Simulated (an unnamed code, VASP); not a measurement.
# Ga2O3: VASP beside the unnamed code

Wanted: the spread between two codes on one cell, functional and k mesh. The cell is taken from a series of runs on this material, whose earlier steps may have relaxed, scaled, displaced or heated it; both programs get it as it stands.

Calculated with the unnamed code; plane waves, with VASP 6.6.1 beside it; PBEsol.

### Step 1. The structure

It takes space group C2/m (No. 12, monoclinic). Conventional cell: a = 12.214 Å, b = 3.037 Å, c = 5.798 Å, α = 90.00°, β = 103.83°, γ = 90.00°. Nearest to Ga lie 6 O at 1.94 to 2.07 Å. Nearest to Ga lie 4 O at 1.83 to 1.86 Å. Nearest to O lie 3 Ga at 1.83 to 1.94 Å. Nearest to O lie 4 Ga at 1.86 to 2.07 Å. O has 3 Ga at 1.83 to 1.94 Å nearest. Farther neighbours and most contacts between anions are not listed.

### Step 2. The unnamed code: dielectric response, PBEsol

The unnamed code runs on its default PAW (the set named soft_2) files.

The response to a field tests empty states and converges slowly with the mesh.

File input.yaml:

```yaml
crystal:
  lattice:
    - [6.107, -1.51855, 0.0]
    - [6.107, 1.51855, 0.0]
    - [-1.3859888959, 0.0, 5.630008738]
  atoms:
    - { symbol: Ga, position: [0.34134, 0.34134, 0.68598] }
    - { symbol: Ga, position: [0.65866, 0.65866, 0.31402] }
    - { symbol: Ga, position: [0.9095, 0.9095, 0.2054] }
    - { symbol: Ga, position: [0.0905, 0.0905, 0.7946] }
    - { symbol: O, position: [0.5041, 0.5041, 0.7434] }
    - { symbol: O, position: [0.4959, 0.4959, 0.2566] }
    - { symbol: O, position: [0.8267, 0.8267, 0.4368] }
    - { symbol: O, position: [0.1733, 0.1733, 0.5632] }
    - { symbol: O, position: [0.8355, 0.8355, 0.8902] }
    - { symbol: O, position: [0.1645, 0.1645, 0.1098] }
kpoints:
  mp_grid: { grid: [4, 4, 2] }
scf:
  occupations: { method: fixed }
hamiltonian:
  xc: pbesol
  pseudopotentials: { kind: paw }
dielectric:
  field_mesh: kpoints
```

Command:

```sh
$ dft run input.yaml --threads 4 --pin off --max-ram 16384MiB --backend cpu --events-out ev --progress --plain --runs-dir out
```

Numbers of over 12 decimals in the logs are rounded to 6 here.

The program printed:

```text
Engine: dft, aarch64-unknown-linux-gnu
Pseudopotentials: kind: paw
Pseudopotential: Ga, paw, valence charge 13, recommended cutoff 420 eV (normal), Ga.paw
Pseudopotential: O, paw, valence charge 6, recommended cutoff 420 eV (normal), O.paw
Functional definition: PBEsol
  exchange = pbesol_x
  correlation = pbesol_c
Crystal: 10 atoms, lattice volume = 104.423 Å³
Basis set: ecut = 420 eV, 2037 PW (Γ), exchange–correlation on 90×90×80 points (8 copies of the dense FFT grid, shifted against one another)
Bands: 54, of which v1, the nominal top of the filled ones, is band 44 counted from 1 (43 counted from 0)
Symmetry: 4 space group operations
k-points: 20 of 32 (irreducible under 1 space group operation, time reversal used)
Non-local potential: Ga, projectors of the file, l = 0: 2, l = 1: 2, l = 2: 3, l = 3: 1
Non-local potential: O, projectors of the file, l = 0: 2, l = 1: 2, l = 2: 1
PAW form: soft (Blöchl's): semilocal exchange-correlation on the pseudo side does not see the compensation charge
PAW frozen core: Ga, regenerated for the run's functional, and the local potential with it (the file was generated under x = pbe(κ = 0.804, μ = 0.219515), c = pbe(β = 0.066725))
PAW frozen core: O, regenerated for the run's functional, and the local potential with it (the file was generated under x = pbe(κ = 0.804, μ = 0.219515), c = pbe(β = 0.066725))
PAW one-centre angular grid: Ga, 590 points (default); XC on 64 Gauss nodes
PAW one-centre angular grid: O, 110 points (default); XC on 64 Gauss nodes
Initial density: superposition of atomic densities (neutral atoms: chi_scale 0, normalization atom), corrected by the library's trained network
Initial wavefunctions: pseudopotential atomic-orbital guess
Functional: x = pbesol(κ = 0.804, μ = 0.123457), c = pbesol(β = 0.046)
SCF iter   1: F=—  HF=-18341.827489 eV  |F-HF|=—  |Δ(HF+E_count)|=         —  Δρ=1.59e-2  dr2=2.00e-1  ethr=1.77e-3  ⟨swp⟩=4.7  Hψ=3426  notcnv=0  defer=160
preconditioner: auto → Resta (q_TF=auto, 2.652 Å⁻¹)  ε∞=4.7  [insulator: Δε(μ)=2.208 eV  Ē_g=17.677 eV  n_scr=34 (ndim 8)  ℏωp=34.1 eV  f_vac=0.014  ε∞_Penn≈4.7]
SCF iter   2: F=—  HF=-18341.768752 eV  |F-HF|=—  |Δ(HF+E_count)|=   5.87e-2  Δρ=2.02e-3  dr2=2.55e-3  ethr=2.27e-4  ⟨swp⟩=2.0  Hψ=1568  notcnv=0  defer=160
SCF iter   3: F=—  HF=-18341.768842 eV  |F-HF|=—  |Δ(HF+E_count)|=   9.03e-5  Δρ=1.06e-3  dr2=7.89e-4  ethr=2.89e-6  ⟨swp⟩=2.1  Hψ=1689  notcnv=0  defer=160
SCF iter   4: F=—  HF=-18341.769024 eV  |F-HF|=—  |Δ(HF+E_count)|=   1.83e-4  Δρ=4.09e-4  dr2=1.37e-4  ethr=8.97e-7  ⟨swp⟩=2.1  Hψ=1757  notcnv=0  defer=147
SCF iter   5: F=—  HF=-18341.768966 eV  |F-HF|=—  |Δ(HF+E_count)|=   5.85e-5  Δρ=1.08e-4  dr2=1.11e-5  ethr=1.56e-7  ⟨swp⟩=2.0  Hψ=1756  notcnv=0  defer=90
SCF iter   6: F=—  HF=-18341.768979 eV  |F-HF|=—  |Δ(HF+E_count)|=   1.26e-5  Δρ=1.74e-5  dr2=2.54e-7  ethr=1.26e-8  ⟨swp⟩=2.0  Hψ=1882  notcnv=0  defer=81
SCF iter   7: F=—  HF=-18341.768899 eV  |F-HF|=—  |Δ(HF+E_count)|=   7.94e-5  Δρ=9.37e-6  dr2=6.80e-8  ethr=2.89e-10  ⟨swp⟩=2.0  Hψ=1867  notcnv=0  defer=78
SCF iter   8: F=—  HF=-18341.768899 eV  |F-HF|=—  |Δ(HF+E_count)|=   2.52e-8  Δρ=3.54e-6  dr2=1.11e-8  ethr=7.73e-11  ⟨swp⟩=2.0  Hψ=1864  notcnv=0  defer=78
SCF iter   9: F=—  HF=-18341.768899 eV  |F-HF|=—  |Δ(HF+E_count)|=   2.31e-9  Δρ=8.72e-7  dr2=8.77e-10  ethr=1.26e-11  ⟨swp⟩=2.0  Hψ=1757  notcnv=0  defer=78
SCF iter  10: F=-18341.768899 eV  HF=-18341.768899 eV  |F-HF|=3.64e-12  |Δ(HF+E_count)|=  3.97e-10  Δρ=1.81e-7  dr2=3.03e-11  ethr=1.00e-12  ⟨swp⟩=9.9  Hψ=4068  notcnv=0
SCF 1 converged in 10 iterations: F = -18341.768899 eV  dr2 = 3.03e-11
  greatest PAW one-centre occupation: 0.998 electrons in one spin orbital (limit 2), on the Ga atom at site 1 (counted from 0), in its partial waves of l = 2
NSCF: frozen V_eff on 3 k-points
DFPT response loops at Γ: preconditioner auto → Resta (q_TF=auto, 2.652 Å⁻¹)  ε∞=5.1 (no band partly filled); β = 1.00, the filter's whole step (`scf.mixing.beta` (0.50) is not read by the response loops at its default; to damp them type it under 1.00, their step now; it binds the ground state too); Broyden in place of MSR1
WARN: field response: the 4×4×2 k-mesh looks too coarse for the field response at k = (0.0000, 0.0000, 0.0000), direct gap 2.351 eV: take ε∞, Z* and everything formed from them as unconverged in the mesh. The response there varies over an interband length of 1.28 Å as this mesh's differences read it, which a coarse mesh reads short; the mesh's real-space period, 11.6 Å, is under 14 times that, 17.9 Å: field_mesh: auto, beside no phonons.dynamical_quadrupoles, solves it inside a basis that this mesh spans and, under method: fd, where it gets none, on a denser mesh; else type a denser kpoints.mp_grid, and compare
SCF converged after 10 iterations
Free energy (F): -18341.768899 eV
Harris-Foulkes:  -18341.768899 eV  (|F-HF|=3.64e-12)
Internal energy: -18341.768899 eV  (E = F + TS)
E sigma→0 (E₀):  -18341.768899 eV
Fermi energy:    8.085366 eV
--- Per-component energies (eV) ---
  E_band       = -101.178883
  E_kinetic    = 1517.832606
  E_local      = -9084.515790  (includes V_loc(G=0)·N_el)
  E_nonlocal   = 2027.132263
  E_hartree    = 4073.492465
  E_xc         = -705.235259
  E_vxc        = -787.296954  (∫ρ·V_xc dr)
  E_paw        = -8749.379501  (= ΣΔE_a)
  E_vpaw       = -1921.329970  (= ΣTr[D̂ρ^β])
  E_aug_tail   = 0.014266  (compensation charges beyond the density's cutoff)
  E_ewald      = -7424.773589
  E_core_change = 3.663639  (= ΣΔE_core)
  E_smearing   = -0.000000  (= −TS)
  E_closure    = -0.000000  (closes the sum)
  Σ components = -18341.768899   (vs F -18341.768899, Δ=0.00e0)
--- Band table (eV; the first three rows and the last of 20) ---
  k-point 0: bands = [... 40 lower, 7.4308, 7.6127, 7.8029, 8.0742, 10.4251, 13.7285, 14.7153, 14.8012, ... 6 higher]
  k-point 1: bands = [... 40 lower, 7.4271, 7.4624, 7.5933, 7.7846, 12.8149, 12.9403, 14.7686, 15.2537, ... 6 higher]
  k-point 2: bands = [... 40 lower, 7.0335, 7.3418, 7.5585, 8.0480, 12.7743, 14.3205, 15.0124, 16.0335, ... 6 higher]
  k-point 19: bands = [... 40 lower, 7.4518, 7.4845, 7.4941, 8.0854, 13.2346, 13.3454, 14.2849, 14.5878, ... 6 higher]
--- Dielectric response (ions clamped): 3 representative field directions + reference, on 20 of 32 k-points (Σ response iterations 32) ---
  k mesh reduced under 1 symmetry operation, with k and −k counted as one. Each operation leaves every solved perturbation unchanged. A smaller set is not considered because the run solves the response to a homogeneous field
  ε∞ (high-frequency dielectric tensor):
        4.080442    -0.000000     0.039682
       -0.000000     4.069504    -0.000000
        0.039682    -0.000000     4.024951
  Born effective charges Z* (e; rows j = field, columns β = displacement):
    site 0:
         3.22558   -0.00000    0.33207
        -0.00000    3.44416   -0.00000
         0.18207   -0.00000    3.12126
    site 1:
         3.22558   -0.00000    0.33207
        -0.00000    3.44416   -0.00000
         0.18207   -0.00000    3.12126
    site 2:
         2.74412    0.00000   -0.27631
         0.00000    2.88147   -0.00000
        -0.16304   -0.00000    3.05938
    site 3:
         2.74412    0.00000   -0.27631
         0.00000    2.88147   -0.00000
        -0.16304   -0.00000    3.05938
    site 4:
        -2.29066    0.00000   -0.21182
         0.00000   -2.26069    0.00000
        -0.23090    0.00000   -1.38149
    site 5:
        -2.29066    0.00000   -0.21182
         0.00000   -2.26069    0.00000
        -0.23090    0.00000   -1.38149
    site 6:
        -2.23639   -0.00000    0.21528
        -0.00000   -1.96110    0.00000
         0.23873    0.00000   -2.29633
    site 7:
        -2.23639   -0.00000    0.21528
        -0.00000   -1.96110    0.00000
         0.23873    0.00000   -2.29633
    site 8:
        -1.44265    0.00000   -0.05922
         0.00000   -2.10383    0.00000
        -0.02686    0.00000   -2.50282
    site 9:
        -1.44265    0.00000   -0.05922
         0.00000   -2.10383    0.00000
        -0.02686    0.00000   -2.50282
  Z* charge neutrality: 3.391e-5 e pre-enforcement
  k-mesh period / interband length: 11.6 Å / 1.28 Å = 9.08 at k = (0.0000, 0.0000, 0.0000), direct gap 2.351 eV — UNDER 14: by this measure the k-mesh is too coarse for the response
```

Wall time 31 s (4 threads of Arm Neoverse V2, shared host); peak memory 0.81 GiB.

(Part 1 of 2 ends here.)

[Lines on the potential files, build, host, timing and source positions are cut from VASP's logs without a mark.]

[Logs are printed without paths, hosts, clocks, repeated set-up lines and the standing remarks that a program may print on its own settings, such as how far it seeks lower states.]

[Hosts, paths, dates, database ids (printed as entryN), source tags and the programs' standing remarks are cut or masked in the printed files.]

[VASP runs that did not converge can be left out without a line of their own.]
